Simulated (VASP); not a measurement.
# Si15C15N (a cell with a defect) in VASP: a series of runs

Runs on Si15C15N (a cell with a defect). Level: PBE. Tasks: single point.

Everything below comes from runs of VASP 6.6.1. Logs are shortened: lines on timing, memory, paths and dates and some standing lists are left out, and cuts for length are marked.

### Step 1. The cell of the first run

The cell holds a defect, 31 atoms: a = 6.188 Å, b = 6.188 Å, c = 10.129 Å, α = 90.00°, β = 90.00°, γ = 120.00°.

### Step 2. Single point, PBE, collinear spin

INCAR

```
PREC = Accurate
ENCUT = 520
EDIFF = 1E-6
ISMEAR = -1
SIGMA = 0.01
LREAL = Auto
LASPH = True
NELM = 200
ALGO = Normal
ISIF = 2
LWAVE = False
LCHARG = False
ISPIN = 2
MAGMOM = 0 0 0 0 0 0 0 0 0 0 0 0.01 0 0 0 0 0.37 0.03 0 0 0.03 0.03 0 0 0 0 0.06 0 0.04 0.03 0.01
LORBIT = 11
NUPDOWN = 1.0
GGA = PE
NBANDS = 88
GGA_COMPAT = False
```

KPOINTS

```
regular mesh
0
Gamma
  1 1 1
```

POSCAR

```
Si15C15N
1.0
    6.1879230256      0.0000000581      0.0000000000
   -3.0939615631      5.3588985078      0.0000000000
    0.0000000000      0.0000000000     10.1287833594
Si C N
15 15 1
Direct
    0.3345669769      0.1659777995      0.9373268289
    0.0028224179      0.0008961659      0.6829645857
    0.0009836552      0.0050293162      0.1883515464
    0.3327139419      0.6635478672      0.9364976786
    0.1590871498      0.8419276645      0.4390102884
   -0.0062504244      0.4977315286      0.6888482974
   -0.0020955381      0.5037280739      0.1904400734
    0.8347643360      0.1656950237      0.9372409604
    0.6504692632      0.3129172720      0.4304178729
    0.4990119352     -0.0041203888      0.6874430842
    0.4981324271     -0.0016451353      0.1866304604
    0.8362537533      0.6695075966      0.9397142867
    0.6821109461      0.8400160257      0.4397924215
    0.5052241008      0.4979664192      0.6883473582
    0.5015563420      0.5039269988      0.1900114354
    0.3347789900      0.1636547813      0.7491146240
    0.1667240422      0.3400474724      0.2369151064
    0.0019226857      0.0024276681      0.0014604094
    0.3319212740      0.6602910281      0.7474158696
    0.1643818950      0.8391520828      0.2520622504
   -0.0445277806      0.5188874502      0.5068633732
   -0.0002232893      0.5004466842      0.0012891176
    0.8343976521      0.1624577193      0.7479983902
    0.6617899324      0.3308766438      0.2470676901
    0.4948390688     -0.0099980084      0.5015173904
    0.4992725167     -0.0023927061     -0.0004217818
    0.8376122657      0.6703037712      0.7553175795
    0.6699778968      0.8389342021      0.2520630392
    0.5551537923      0.5194169181      0.5070347953
    0.5011009208      0.5011380238      0.0009300525
   -0.0008694548     -0.0056614000      0.5050698767
```

Potentials or basis: VASP PAW PBE potentials, release 64 (Si, C, N).

Launch:

```
> cat potpaw_PBE.64/Si/POTCAR potpaw_PBE.64/C/POTCAR potpaw_PBE.64/N/POTCAR > POTCAR
> mpirun -np 1 vasp_gam > vasp.out
```

OUTCAR:

```text
PREC = Accurate
   ENCUT = 520
   EDIFF = 1E-6
   ISMEAR = -1
   LREAL = Auto
   LASPH = True
   NELM = 200
   ISIF = 2
   ISPIN = 2
   LORBIT = 11
   NUPDOWN = 1.0
   GGA = PE

 ion  position               nearest neighbor table
   1  0.335  0.166  0.937-  26 1.89  18 1.90  16 1.91  30 1.91  12 3.08   4 3.08  14 3.09  11 3.09
                             8 3.09   8 3.10  10 3.10   4 3.10   3 3.11  12 3.11   2 3.13  15 3.14
   2  0.003  0.001  0.683-  31 1.80  23 1.89  16 1.90  27 1.92   5 2.99  13 3.00  10 3.09   6 3.09
                            14 3.09  14 3.10  10 3.10   6 3.10   1 3.13   8 3.13
   3  0.001  0.005  0.188-  17 1.86  20 1.88  28 1.89  18 1.89  13 3.07   5 3.07   8 3.09  11 3.09
                            15 3.09   7 3.09  12 3.09   7 3.10  15 3.10  11 3.10   1 3.11
   4  0.333  0.664  0.936-  30 1.89  26 1.90  22 1.90  19 1.92   8 3.08   1 3.08  10 3.09  12 3.09
                             6 3.10  12 3.10  14 3.10   1 3.10  11 3.10   8 3.11  15 3.11   7 3.14
   5  0.159  0.842  0.439-  31 1.80  21 1.88  20 1.89  25 1.91  13 2.95   9 2.98   2 2.99   3 3.07
                             7 3.10  10 3.11   6 3.13  11 3.14
   6  0.994  0.498  0.689-  21 1.87  27 1.89  23 1.89  19 1.91  14 3.02   8 3.08  10 3.08   2 3.09
                            12 3.09   4 3.10   2 3.10  10 3.10   5 3.13
   7  0.998  0.504  0.190-  17 1.84  24 1.89  20 1.90  22 1.92   9 3.06  15 3.07  11 3.08  12 3.09
                             3 3.09   3 3.10   5 3.10  11 3.11  15 3.12   4 3.14   8 3.14
   8  0.835  0.166  0.937-  18 1.89  26 1.91  22 1.91  23 1.92  12 3.08   4 3.08   6 3.08   3 3.09
                             1 3.09   1 3.10  11 3.10  10 3.10   4 3.11  12 3.11   2 3.13   7 3.14
   9  0.650  0.313  0.430-  29 1.83  21 1.84  24 1.86  25 1.87   5 2.98  11 2.99  13 3.03  15 3.04
                             7 3.06  10 3.11
  10  0.499  0.996  0.687-  25 1.88  16 1.89  19 1.90  23 1.90   6 3.08   2 3.09  14 3.09   4 3.09
                            13 3.10  14 3.10   1 3.10   2 3.10   8 3.10   6 3.10   5 3.11   9 3.11
  11  0.498  0.998  0.187-  24 1.88  26 1.89  28 1.90  20 1.91   9 2.99  15 3.07   7 3.08   1 3.09
                             3 3.09   3 3.10   8 3.10   4 3.10   7 3.11  15 3.12   5 3.14
  12  0.836  0.670  0.940-  27 1.87  22 1.89  18 1.89  30 1.90   8 3.08   1 3.08   7 3.09   4 3.09
                             6 3.09   3 3.09   4 3.10  14 3.10  15 3.11   1 3.11   8 3.11
  13  0.682  0.840  0.440-  31 1.82  29 1.86  28 1.90  25 1.92   5 2.95   2 3.00   9 3.03   3 3.07
                            10 3.10  15 3.11  14 3.11
  14  0.505  0.498  0.688-  29 1.86  16 1.89  19 1.90  27 1.91   6 3.02   1 3.09  10 3.09   2 3.09
                             2 3.10   4 3.10  10 3.10  12 3.10  13 3.11
  15  0.502  0.504  0.190-  17 1.86  24 1.88  28 1.90  30 1.92   9 3.04  11 3.07   7 3.07   3 3.09
                             3 3.10  12 3.11  13 3.11   4 3.11   7 3.12  11 3.12   1 3.14
  16  0.335  0.164  0.749-  10 1.89  14 1.89   2 1.90   1 1.91
  17  0.167  0.340  0.237-   7 1.84  15 1.86   3 1.86
  18  0.002  0.002  0.001-   8 1.89  12 1.89   3 1.89   1 1.90
  19  0.332  0.660  0.747-  14 1.90  10 1.90   6 1.91   4 1.92
  20  0.164  0.839  0.252-   3 1.88   5 1.89   7 1.90  11 1.91
  21  0.955  0.519  0.507-   9 1.84   6 1.87   5 1.88
  22  1.000  0.500  0.001-  12 1.89   4 1.90   8 1.91   7 1.92
  23  0.834  0.162  0.748-   2 1.89   6 1.89  10 1.90   8 1.92
  24  0.662  0.331  0.247-   9 1.86  15 1.88  11 1.88   7 1.89
  25  0.495  0.990  0.502-   9 1.87  10 1.88   5 1.91  13 1.92
  26  0.499  0.998  1.000-   1 1.89  11 1.89   4 1.90   8 1.91
  27  0.838  0.670  0.755-  12 1.87   6 1.89  14 1.91   2 1.92
  28  0.670  0.839  0.252-   3 1.89  11 1.90  15 1.90  13 1.90
[... 324 lines left out ...]

 k-point     1 :       0.0000    0.0000    0.0000
  band No.  band energies     occupation
      1      -8.2834      1.00000
      2      -7.2834      1.00000
      3      -6.5657      1.00000
      4      -5.8200      1.00000
      5      -4.4855      1.00000
      6      -4.3048      1.00000
[... 66 lines left out ...]
     73      11.8515      0.00000
     74      11.9770      0.00000
 [bands above 74 left out]

------------------------ aborting loop because EDIFF is reached ----------------------------------------

  FORCE on cell =-STRESS in cart. coord.  units (eV):
  Direction    XX          YY          ZZ          XY          YZ          ZX
  --------------------------------------------------------------------------------------
  -------------------------------------------------------------------------------------
  Total        5.5309763     21.6016369    -12.0679629     -1.1257747     -0.9491613     -0.0858058
  in kB       26.3836367    103.0432448    -57.5661030     -5.3701246     -4.5276503     -0.4093073
  external PRESSURE =      23.9535928 kB  Pullay stress =       0.0000000 kB

 VOLUME and BASIS-vectors are now :
 -----------------------------------------------------------------------------
  energy-cutoff  :      520.00
  volume of cell :      335.88
      direct lattice vectors                 reciprocal lattice vectors
     6.187923026  0.000000058  0.000000000     0.161605112  0.093302757  0.000000000
    -3.093961563  5.358898508  0.000000000    -0.000000002  0.186605511  0.000000000
     0.000000000  0.000000000 10.128783359     0.000000000  0.000000000  0.098728541

 POSITION                                       TOTAL-FORCE (eV/Angst)
 -----------------------------------------------------------------------------------
      1.55675      0.88946      9.49398        -0.202129      0.127410      0.619471
      0.01469      0.00480      6.91760         0.036664      0.072719      0.285045
     -0.00947      0.02695      1.90777        -0.076477      0.500550      0.563401
      0.00582      3.55589      9.48558        -0.073290      0.007007      0.645784
     -1.62047      4.51180      4.44664         0.129994     -0.178042     -0.059406
      4.60928      2.66729      6.97720         0.254462     -0.115033      0.474858
[... 23 lines left out ...]
      1.55027      2.68555      0.00942         0.147399     -0.043666     -0.504889
      3.10610      5.32856      5.11574        -0.202249     -0.790616      0.656940
 -----------------------------------------------------------------------------------
    total drift:                               -0.002001     -0.001180     -0.004829

  FREE ENERGIE OF THE ION-ELECTRON SYSTEM (eV)
  ---------------------------------------------------
  free  energy   TOTEN  =      -213.2308795845 eV

  energy  without entropy=     -213.2308795845  energy(sigma->0) =     -213.23087958

 total charge

# of ion       s       p       d       tot
------------------------------------------
    1        0.668   0.977   0.000   1.646
    2        0.659   0.954   0.000   1.613
    3        0.667   0.995   0.000   1.661
    4        0.671   0.977   0.000   1.648
    5        0.669   0.952   0.000   1.621
    6        0.668   0.987   0.000   1.654
[... 23 lines left out ...]
   30        0.782   1.772   0.000   2.554
   31        1.198   2.656   0.000   3.854
--------------------------------------------------
tot         23.179  43.583   0.000  66.761

 magnetization (x)

# of ion       s       p       d       tot
------------------------------------------
    1       -0.000  -0.001   0.000  -0.001
    2       -0.000  -0.000   0.000  -0.001
    3       -0.003  -0.005   0.000  -0.007
    4       -0.000  -0.000   0.000  -0.001
    5       -0.000  -0.001   0.000  -0.001
    6       -0.000  -0.001   0.000  -0.001
[... 23 lines left out ...]
   30        0.002   0.020   0.000   0.022
   31        0.001   0.006   0.000   0.006
--------------------------------------------------
tot          0.030   0.461   0.000   0.491
```

It took 3 min on 1 thread of Intel Xeon 8481C, shared host; peak memory 0.55 GiB.

Results:

* Free energy: -213.2309 eV
* Pressure: 2.4 GPa
* Largest force: 1.970 eV/Å
* Net moment: 1.00 μB per cell
* Site moments: Si -0.00, -0.01, +0.00, +0.01 (each value once); C +0.00, +0.32, +0.03, -0.00, +0.02, +0.05 (each value once); N +0.01 μB
* Valence electrons inside the program's atomic spheres: Si 1.65, 1.61, 1.66, 1.62, 1.64, 1.70, 1.68 (each value once); C 2.57, 2.49, 2.55, 2.44, 2.56, 2.60, 2.46 (each value once); N 3.85

Forces in eV/Å, atoms in the order of the input:
```
Si  -0.202  0.127  0.619
Si   0.037  0.073  0.285
Si  -0.076  0.501  0.563
Si  -0.073  0.007  0.646
Si   0.130 -0.178 -0.059
Si   0.254 -0.115  0.475
Si   0.364 -0.206  0.436
Si  -0.028  0.080  0.552
Si   0.375  0.244  0.072
Si   0.140 -0.021  0.527
Si  -0.122  0.160  0.500
Si  -0.146 -0.042  0.831
Si  -0.236  0.326 -0.220
Si  -0.011 -0.036  0.766
Si  -0.548 -0.231  0.374
C   -0.119  0.063 -0.684
C    0.149  0.110 -1.961
C    0.079  0.011 -0.497
C   -0.206 -0.053 -0.577
C   -0.010 -0.198 -0.016
C   -1.073  0.533  0.197
C    0.025 -0.032 -0.535
C   -0.206  0.100 -0.529
C    0.116 -0.161 -0.138
C   -0.058 -0.510 -0.955
C    0.096 -0.083 -0.528
C   -0.205  0.058 -0.588
C    0.368 -0.208  0.070
C    1.241  0.515  0.220
C    0.147 -0.044 -0.505
N   -0.202 -0.791  0.657
```

Caveat: the k points lie up to 1.17 Å⁻¹ apart, too coarse for converged energies, forces and pressures; the total moment is fixed, so each spin has its own Fermi level and the state may be an excited one.

### Step 3. Single point, PBE, collinear spin

INCAR

```
SYSTEM = Si15C15N
PREC     = Accurate       ! precision mode
ENCUT    = 520            ! plane-wave cutoff, eV
EDIFF    = 1E-6           ! SCF threshold, eV
ISMEAR   = -1             ! smearing method
SIGMA    = 0.01           ! smearing width, eV
LREAL    = Auto         
LASPH    = .True.         ! aspherical terms in the spheres
NELM     = 200            ! most SCF steps
ALGO     = Normal         ! electronic algorithm
ISIF     = 2              ! what is computed and relaxed
LWAVE    = .False.        ! write WAVECAR
LCHARG   = .True.         ! write CHGCAR
ISPIN    = 2              ! spin polarisation
MAGMOM   = 0 0 0 0 0 0 0 0 0 0 0 0 0 0 0 0 0 0 0 0 0.33 0 0 0 0 0 0.02 0 0.26 0 0.02 ! initial moments
LORBIT   = 11             ! projections on sites
NUPDOWN  = 1.0            ! fixed moment
GGA      = PE             ! functional
LELF     = .True.         ! ELF
LVHAR    = .True.       
NBANDS   = 88             ! bands
NELECT   = 127.0        
GGA_COMPAT= .False.
```

KPOINTS

```
regular mesh
0
Gamma
  1 1 1
  0 0 0
```

POSCAR

```
Si15C15N
1.0
    6.1879230256      0.0000000581      0.0000000000
   -3.0939615631      5.3588985078      0.0000000000
    0.0000000000      0.0000000000     10.1287833594
Si C N
15 15 1
Direct
    0.3363021698      0.1682993953      0.9367423026
    0.0013478604     -0.0041489895      0.6805751318
    0.0070696870      0.0172258963      0.1907085720
    0.3357507204      0.6656648017      0.9374533721
    0.1608243400      0.8352202879      0.4406636232
    0.0021820900      0.4988769228      0.6825727713
    0.0045859311      0.5016288850      0.1926012595
    0.8393826024      0.1688880629      0.9374200779
    0.6643436511      0.3372512096      0.4382016670
    0.5019217603     -0.0013412681      0.6863408274
    0.5018505487      0.0046422250      0.1908968630
    0.8382199930      0.6688915341      0.9364990738
    0.6705420660      0.8298590920      0.4417021487
    0.5029866501      0.4990148961      0.6815168411
    0.4927399820      0.5007596276      0.1917546975
    0.3351753837      0.1642311509      0.7485330968
    0.1669846713      0.3419326132      0.2428408920
    0.0029023791      0.0007128141      0.0004330893
    0.3363915874      0.6643016006      0.7497693807
    0.1656677187      0.8419342727      0.2522096975
   -0.0110472843      0.5097578331      0.5022535972
    0.0018779975      0.5043025995      0.0006878533
    0.8377831860      0.1635337122      0.7481898507
    0.6661987874      0.3387219854      0.2499269103
    0.5015276066      0.0015220257      0.5016423363
    0.5029356394      0.0015623519      0.0011473316
    0.8374590233      0.6654059947      0.7520647515
    0.6706173160      0.8404699323      0.2515410742
    0.5169666331      0.5091298638      0.5031212717
    0.5059307555      0.5032720748      0.0000823908
   -0.0103561077     -0.0216311696      0.5061697449
```

Potentials or basis: VASP PAW PBE potentials, release 64 (Si, C, N).

Launch:

```
> cat potpaw_PBE.64/Si/POTCAR potpaw_PBE.64/C/POTCAR potpaw_PBE.64/N/POTCAR > POTCAR
> mpirun -np 1 vasp_gam > vasp.out
```

Run time: 2.8 min. Hardware: 1 thread of Intel Xeon (Emerald Rapids), shared host; peak memory 0.55 GiB.

It converged, with:

| Item | Value |
| --- | --- |
| Free energy | -195.1925 eV |
| Largest force | 2.403 eV/Å |
| Net moment | 1.00 μB per cell |
| Site moments | Si +0.00, -0.00, -0.01 (each value once); C +0.00, -0.00, +0.28, +0.02, +0.23 (each value once); N +0.02 μB |
| Valence electrons inside the program's atomic spheres | Si 1.67, 1.64, 1.66, 1.69, 1.70, 1.63 (each value once); C 2.57, 2.58, 2.51, 2.56, 2.59, 2.54 (each value once); N 3.88 |

Forces on the atoms (eV/Å):
```
Si  -0.232  0.063  0.643
Si   0.023 -0.265  0.576
Si  -0.081  0.374  0.511
Si  -0.051  0.019  0.493
Si   0.073 -0.148 -0.081
Si  -0.069  0.120  0.407
Si   0.070 -0.131  0.308
Si   0.000  0.007  0.539
Si   0.373 -0.127 -0.185
Si   0.150 -0.106  0.559
Si  -0.148  0.226  0.615
Si  -0.174  0.067  0.427
Si  -0.038  0.369 -0.270
Si   0.183  0.168  0.718
Si  -0.303 -0.157  0.368
C   -0.197 -0.007 -0.670
C    0.296 -0.231 -2.374
C    0.051 -0.019 -0.472
C   -0.168  0.085 -0.509
C    0.287 -0.034  0.085
C   -1.249  1.014  0.387
C    0.102 -0.033 -0.452
C   -0.130  0.034 -0.565
C    0.130 -0.382 -0.047
C   -0.098 -0.352 -0.687
C    0.102 -0.043 -0.489
C   -0.150  0.087 -0.327
C    0.124 -0.109  0.232
C    1.159  0.910  0.328
C    0.005  0.001 -0.441
N   -0.040 -1.402  0.375
```

Caveat: the k points lie up to 1.17 Å⁻¹ apart, too coarse for converged energies, forces and pressures; the cell carries a net charge on a neutralising background, which shifts energy and pressure; the cell is charged against a uniform background, so pressure and absolute levels hang on convention; the total moment is fixed, so each spin has its own Fermi level and the state may be an excited one.
